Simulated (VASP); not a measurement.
# Li2CrO2 (C2/m) in VASP: electric field gradients with r2SCAN+U

Aim: the electric field gradients of Li2CrO2 with r2SCAN+U.

Program: VASP 6.6.1. These are calculated values, not measurements. Logs are shortened: lines on timing, memory, paths and dates and some standing lists are left out, and cuts for length are marked.

### 1 The cell of the first run

The typed cell holds 10 atoms: a = 5.427 Å, b = 5.427 Å, c = 4.730 Å, α = 95.28°, β = 95.28°, γ = 128.27°.

### 2 Electric field gradients, r2SCAN+U, collinear spin, ferromagnetic start

POSCAR reads:

```
Li2CrO2
1.0
    2.3675773859     -4.8829020000      0.0000000000
    2.3675773859      4.8829020000      0.0000000000
   -0.9982069481      0.0000000000      4.6236092917
Cr O Li
2 4 4
Direct
    0.7499128558      0.7499128558      0.2500765314
    0.2500871442      0.2500871442      0.7499234686
    0.6435441232      0.3564558768      0.0000000000
    0.1435662021      0.8564337979      0.5000000000
    0.3564558768      0.6435441232      0.0000000000
    0.8564337979      0.1435662021      0.5000000000
    0.5328172628      0.9671921833      0.7500406535
    0.0328078167      0.4671827372      0.2499593465
    0.4671827372      0.0328078167      0.2499593465
    0.9671921833      0.5328172628      0.7500406535
```

INCAR.step1 reads:

```
ALGO = Normal ; EDIFF = 1E-4
ENCUT = 520 ; GGA = PE
ISMEAR = -1 ; ISPIN = 2
KPAR = 4 ; LASPH = T
LCHARG = F ; LDAU = T
LDAUJ = 0 0 0 ; LDAUL = 2 -1 -1
LDAUTYPE = 2 ; LDAUU = 1 0 0
LMAXMIX = 4 ; LREAL = F
LWAVE = T ; MAGMOM = 3 3 0 0 0 0 0 0 0 0
NBANDS = 45 ; NELM = 150
PREC = Accurate ; SIGMA = 0.02
```

INCAR.step2 reads:

```
ALGO = Normal ; EDIFF = 1E-8
ENCUT = 520 ; ISIF = 2
ISMEAR = -1 ; ISPIN = 2
ISTART = 1 ; KPAR = 4
LASPH = T ; LCHARG = F
LDAU = T ; LDAUJ = 0 0 0
LDAUL = 2 -1 -1 ; LDAUPRINT = 1
LDAUTYPE = 2 ; LDAUU = 1 0 0
LEFG = T ; LMAXMIX = 4
LMIXTAU = T ; LORBIT = 11
LREAL = F ; LWAVE = F
MAGMOM = 3 3 0 0 0 0 0 0 0 0 ; METAGGA = R2SCAN
NBANDS = 45 ; NELM = 150
PREC = Accurate ; SIGMA = 0.02
```

KPOINTS reads:

```
k-points
0
Gamma
  6 6 5
```

Potentials or basis: VASP PAW PBE potentials, release 64 (Cr_pv, O, Li_sv).

Command:

```console
$ cat potpaw_PBE.64/Cr_pv/POTCAR potpaw_PBE.64/O/POTCAR potpaw_PBE.64/Li_sv/POTCAR > POTCAR
$ cp INCAR.step1 INCAR
$ mpirun -np 4 vasp_std > vasp.out
$ cp INCAR.step2 INCAR
$ mpirun -np 4 vasp_std > vasp.out
```

OUTCAR:

```text
EDIFF = 1E-8
   ENCUT = 520
   ISIF = 2
   ISMEAR = -1
   ISPIN = 2
   ISTART = 1
   LASPH = T
   LORBIT = 11
   LREAL = F
   METAGGA = R2SCAN
   NELM = 150
   PREC = Accurate

 ion  position               nearest neighbor table
   1  0.750  0.750  0.250-   3 2.04   5 2.04   4 2.04   6 2.04   8 2.76   9 2.76   2 2.97   2 2.97

   2  0.250  0.250  0.750-   3 2.04   5 2.04   4 2.04   6 2.04   7 2.76  10 2.76   1 2.97   1 2.97

   3  0.644  0.356  0.000-   9 1.98  10 1.98   7 2.01   8 2.01   1 2.04   2 2.04
   4  0.144  0.856  0.500-   9 1.98  10 1.98   7 2.01   8 2.01   1 2.04   2 2.04
   5  0.356  0.644  0.000-   7 1.98   8 1.98   9 2.01  10 2.01   1 2.04   2 2.04
   6  0.856  0.144  0.500-   7 1.98   8 1.98   9 2.01  10 2.01   1 2.04   2 2.04
   7  0.533  0.967  0.750-   5 1.98   6 1.98   3 2.01   4 2.01   9 2.45   9 2.45  10 2.45  10 2.45
                             2 2.76
   8  0.033  0.467  0.250-   5 1.98   6 1.98   3 2.01   4 2.01  10 2.45  10 2.45   9 2.45   9 2.45
                             1 2.76
   9  0.467  0.033  0.250-   3 1.98   4 1.98   5 2.01   6 2.01   7 2.45   7 2.45   8 2.45   8 2.45
                             1 2.76
  10  0.967  0.533  0.750-   3 1.98   4 1.98   5 2.01   6 2.01   8 2.45   8 2.45   7 2.45   7 2.45
                             2 2.76

  LATTYP: Found a base centered monoclinic cell.
 ALAT       =     4.7351547718
 B/A-ratio  =     2.0624043924
 C/A-ratio  =     0.9989399570
 COS(beta)  =    -0.2110313731

  Lattice vectors:

 A1 = (   2.3675773859,  -4.8829020000,   0.0000000000)
 A2 = (   2.3675773859,   4.8829020000,   0.0000000000)
 A3 = (  -0.9982069481,   0.0000000000,   4.6236092917)

Analysis of symmetry for initial positions (statically):
=====================================================================
 Subroutine PRICEL returns:
 Original cell was already a primitive cell.

 Routine SETGRP: Setting up the symmetry group for a
 base centered monoclinic supercell.

 Subroutine GETGRP returns: Found  4 space group operations
 (whereof  4 operations were pure point group operations)
 out of a pool of  4 trial point group operations.

The static configuration has the point symmetry C_2h.

Analysis of symmetry for dynamics (positions and initial velocities):
=====================================================================
 Subroutine PRICEL returns:
 Original cell was already a primitive cell.

 Routine SETGRP: Setting up the symmetry group for a
 base centered monoclinic supercell.

 Subroutine GETGRP returns: Found  4 space group operations
 (whereof  4 operations were pure point group operations)
 out of a pool of  4 trial point group operations.

The dynamic configuration has the point symmetry C_2h.

Analysis of structural, dynamic, and magnetic symmetry:
=====================================================================
 Subroutine PRICEL returns:
 Original cell was already a primitive cell.

 Routine SETGRP: Setting up the symmetry group for a
 base centered monoclinic supercell.

 Subroutine GETGRP returns: Found  4 space group operations
 (whereof  4 operations were pure point group operations)
 out of a pool of  4 trial point group operations.

The overall configuration has the point symmetry C_2h.

 Subroutine INISYM returns: Found  4 space group operations
 (whereof  4 operations are pure point group operations),
 and found     1 'primitive' translations

----------------------------------------------------------------------------------------

                                     Primitive cell

  volume of cell :     106.9038

  direct lattice vectors                    reciprocal lattice vectors
     2.367577386 -4.882902000  0.000000000     0.211186339 -0.102398123  0.045593747
     2.367577386  4.882902000  0.000000000     0.211186339  0.102398123  0.045593747
    -0.998206948  0.000000000  4.623609292     0.000000000  0.000000000  0.216281251

  length of vectors
     5.426615393  5.426615393  4.730135304     0.239089596  0.239089596  0.216281251

  position of ions in fractional coordinates (direct lattice)
     0.749912856  0.749912856  0.250076531
     0.250087144  0.250087144  0.749923469
     0.643544123  0.356455877  0.000000000
     0.143566202  0.856433798  0.500000000
     0.356455877  0.643544123  0.000000000
     0.856433798  0.143566202  0.500000000
     0.532817263  0.967192183  0.750040654
     0.032807817  0.467182737  0.249959346
     0.467182737  0.032807817  0.249959346
     0.967192183  0.532817263  0.750040654
[... 188 lines left out ...]
  o =  0.9183  v = -0.7777  0.6286  0.0000  0.0000 -0.0000  0.0000  0.0000  0.0000  0.0000  0.0000      0.0000  0.0000  0.0000  0.0000  0.0000  0.0000  0.0000  0.0000  0.0000  0.0000
  o =  0.9269  v =  0.0000  0.0000 -0.8466  0.2099  0.4890  0.0000  0.0000  0.0000  0.0000  0.0000      0.0000  0.0000  0.0000  0.0000  0.0000  0.0000  0.0000  0.0000  0.0000  0.0000
  o =  0.9431  v =  0.0000 -0.0000  0.5287  0.4365  0.7279  0.0000  0.0000  0.0000  0.0000  0.0000      0.0000  0.0000  0.0000  0.0000  0.0000  0.0000  0.0000  0.0000  0.0000  0.0000

 number of electron      60.0000028 magnetization       8.0000001

 Free energy of the ion-electron system (eV)
  ---------------------------------------------------
  ext. energy  EPLUGINS =         0.00000000
  ---------------------------------------------------
  free energy    TOTEN  =       -82.74570101 eV

  energy without entropy =      -82.74570098  energy(sigma->0) =      -82.74570100

 E-fermi :   4.1714     XC(G=0): -10.5135

 val. band max:        3.9055410980   @ k =   0.5000   0.5000   0.0000
 cond. band min:       4.4053305975   @ k =   0.0000   0.0000   0.0000
 fundamental gap:      0.4997894995
 Fermi energy:         4.1714406176

 spin component 1

 k-point     1 :       0.0000    0.0000    0.0000
  band No.  band energies     occupation
      1     -42.5011      1.00000
      2     -42.4248      1.00000
      3     -42.4237      1.00000
      4     -42.3716      1.00000
      5     -41.6320      1.00000
      6     -41.6309      1.00000
[... 2153 lines left out ...]
     41      12.8338      0.00000
     42      12.8608      0.00000

 [... further k-points ...]

 [bands above 42 left out]

------------------------ aborting loop because EDIFF is reached ----------------------------------------

  FORCE on cell =-STRESS in cart. coord.  units (eV):
  Direction    XX          YY          ZZ          XY          YZ          ZX
  --------------------------------------------------------------------------------------
  -------------------------------------------------------------------------------------
  Total       -2.4078068     -3.7957043     -2.6705160      0.0000000      0.0000000     -0.7045814
  in kB      -36.0860128    -56.8865557    -40.0232589      0.0000000      0.0000000    -10.5596243
  external PRESSURE =     -44.3319425 kB  Pullay stress =       0.0000000 kB

 VOLUME and BASIS-vectors are now :
 -----------------------------------------------------------------------------
  energy-cutoff  :      520.00
  volume of cell :      106.90
      direct lattice vectors                 reciprocal lattice vectors
     2.367577386 -4.882902000  0.000000000     0.211186339 -0.102398123  0.045593747
     2.367577386  4.882902000  0.000000000     0.211186339  0.102398123  0.045593747
    -0.998206948  0.000000000  4.623609292     0.000000000  0.000000000  0.216281251

 POSITION                                       TOTAL-FORCE (eV/Angst)
 -----------------------------------------------------------------------------------
      3.30133      0.00000      1.15626         0.003317      0.000000     -0.000008
      0.43562      0.00000      3.46735        -0.003317      0.000000      0.000008
      2.36758     -1.40182      0.00000        -0.000000     -0.017664     -0.000000
      1.86847      3.48086      2.31180        -0.000000     -0.014716     -0.000000
      2.36758      1.40182      0.00000        -0.000000      0.017664     -0.000000
      1.86847     -3.48086      2.31180        -0.000000      0.014716     -0.000000
      2.80269      2.12101      3.46789         0.001038      0.023690     -0.001630
      0.93426      2.12101      1.15571        -0.001038      0.023690      0.001630
      0.93426     -2.12101      1.15571        -0.001038     -0.023690      0.001630
      2.80269     -2.12101      3.46789         0.001038     -0.023690     -0.001630
 -----------------------------------------------------------------------------------
    total drift:                               -0.000000      0.000000      0.000000

  FREE ENERGIE OF THE ION-ELECTRON SYSTEM (eV)
  ---------------------------------------------------
  free  energy   TOTEN  =       -82.7457010107 eV

  energy  without entropy=      -82.7457009846  energy(sigma->0) =      -82.74570100

 Electric field gradients (V/A^2)
---------------------------------------------------------------------
 ion       V_xx      V_yy      V_zz      V_xy      V_xz      V_yz
---------------------------------------------------------------------
   1      25.160   -28.380     3.221    -0.000   -51.194     0.000
   2      25.160   -28.380     3.221    -0.000   -51.194     0.000
   3      -4.575     2.897     1.678     0.000    14.528     0.000
   4      -4.517     2.900     1.617     0.000    14.537     0.000
   5      -4.575     2.897     1.678    -0.000    14.528     0.000
   6      -4.517     2.900     1.617    -0.000    14.537    -0.000
   7      -0.200     0.104     0.097    -0.000     0.651     0.001
   8      -0.200     0.104     0.097     0.000     0.651    -0.001
   9      -0.200     0.104     0.097    -0.000     0.651     0.001
  10      -0.200     0.104     0.097     0.000     0.651    -0.001
---------------------------------------------------------------------

 Electric field gradients after diagonalization (V/A^2)
 (convention: |V_zz| > |V_xx| > |V_yy|)
----------------------------------------------------------------------
 ion       V_xx      V_yy      V_zz     asymmetry (V_yy - V_xx)/ V_zz
----------------------------------------------------------------------
   1     -38.166   -28.380    66.546       0.147
   2     -38.166   -28.380    66.546       0.147
   3      13.412     2.897   -16.309       0.645
   4      13.407     2.900   -16.307       0.644
   5      13.412     2.897   -16.309       0.645
   6      13.407     2.900   -16.307       0.644
   7       0.616     0.104    -0.720       0.711
   8       0.616     0.104    -0.720       0.711
   9       0.616     0.104    -0.720       0.711
  10       0.616     0.104    -0.720       0.711
----------------------------------------------------------------------

           NMR quadrupolar parameters

 Cq : quadrupolar parameter    Cq=e*Q*V_zz/h
 eta: asymmetry parameters     (V_yy - V_xx)/ V_zz
 Q  : nuclear electric quadrupole moment in mb (millibarn)
----------------------------------------------------------------------
 ion       Cq(MHz)       eta       Q (mb)
----------------------------------------------------------------------
   1       0.161       0.147       1.000
   2       0.161       0.147       1.000
   3      -0.039       0.645       1.000
   4      -0.039       0.644       1.000
   5      -0.039       0.645       1.000
   6      -0.039       0.644       1.000
   7      -0.002       0.711       1.000
   8      -0.002       0.711       1.000
   9      -0.002       0.711       1.000
  10      -0.002       0.711       1.000
----------------------------------------------------------------------

 total charge

# of ion       s       p       d       tot
------------------------------------------
    1        0.305   6.218   4.094  10.617
    2        0.305   6.218   4.094  10.617
    3        1.548   3.518   0.000   5.066
    4        1.548   3.518   0.000   5.066
    5        1.548   3.518   0.000   5.066
    6        1.548   3.518   0.000   5.066
    7        2.025   0.029   0.000   2.055
    8        2.025   0.029   0.000   2.055
    9        2.025   0.029   0.000   2.055
   10        2.025   0.029   0.000   2.055
--------------------------------------------------
tot         14.904  26.624   8.188  49.716

 magnetization (x)

# of ion       s       p       d       tot
------------------------------------------
    1        0.064   0.028   3.472   3.564
    2        0.064   0.028   3.472   3.564
    3        0.001   0.018   0.000   0.019
    4        0.001   0.018   0.000   0.019
    5        0.001   0.018   0.000   0.019
    6        0.001   0.018   0.000   0.019
    7       -0.000   0.000   0.000  -0.000
    8       -0.000   0.000   0.000  -0.000
    9       -0.000   0.000   0.000  -0.000
   10       -0.000   0.000   0.000  -0.000
--------------------------------------------------
tot          0.132   0.129   6.944   7.205
```

Wall time 8.2 min (4 MPI ranks of Intel Xeon 6975P-C (Granite Rapids), shared host); peak memory 0.55 GiB.

What came out:

```
Free energy                                           : -82.7457 eV
Largest force                                         : 0.024 eV/Å
Band gap on the k mesh                                : 0.50 eV
Net moment                                            : 8.00 μB per cell
Site moments                                          : Cr +3.56; O +0.02; Li -0.00 μB
Largest electric field gradient by atom               : Cr +66.5; O -16.3; Li -0.7 V/Å²
Valence electrons inside the program's atomic spheres : Cr 10.62; O 5.07; Li 2.06
```

Forces in eV/Å, atoms in the order of the input:
```
Cr   0.003  0.000  0.000
Cr  -0.003  0.000  0.000
O    0.000 -0.018  0.000
O    0.000 -0.015  0.000
O    0.000  0.018  0.000
O    0.000  0.015  0.000
Li   0.001  0.024 -0.002
Li  -0.001  0.024  0.002
Li  -0.001 -0.024  0.002
Li   0.001 -0.024 -0.002
```

Electric field gradients, principal values (V/Å²):
```csv
atom,least,middle,greatest (by size)
1 Cr,-28.380,-38.166,66.546
2 Cr,-28.380,-38.166,66.546
3 O,2.897,13.412,-16.309
4 O,2.900,13.407,-16.307
5 O,2.897,13.412,-16.309
6 O,2.900,13.407,-16.307
7 Li,0.104,0.616,-0.720
8 Li,0.104,0.616,-0.720
9 Li,0.104,0.616,-0.720
10 Li,0.104,0.616,-0.720
```

Eigenvalues of the final occupation matrices:
```tsv
site	spin	trace	eigenvalues
site 1 d	1	3.80	0.25 0.76 0.92 0.93 0.94
site 1 d	2	0.32	0.03 0.03 0.03 0.04 0.18
site 2 d	1	3.80	0.25 0.76 0.92 0.93 0.94
site 2 d	2	0.32	0.03 0.03 0.03 0.04 0.18
```

Caveat: the cutoff is under 1.25 times the usual one of these potentials, so pressure, stress and relaxed cells hold a basis-set (Pulay) error; without QUAD_EFG the Cq values of the log hold for a quadrupole moment of 1 mb, not for the nuclei; the PAW data sets were made with another functional, which shifts forces and pressure a little; only a ferromagnetic start was run, and an antiferromagnetic order may lie lower in energy. A k mesh can miss the band edges.
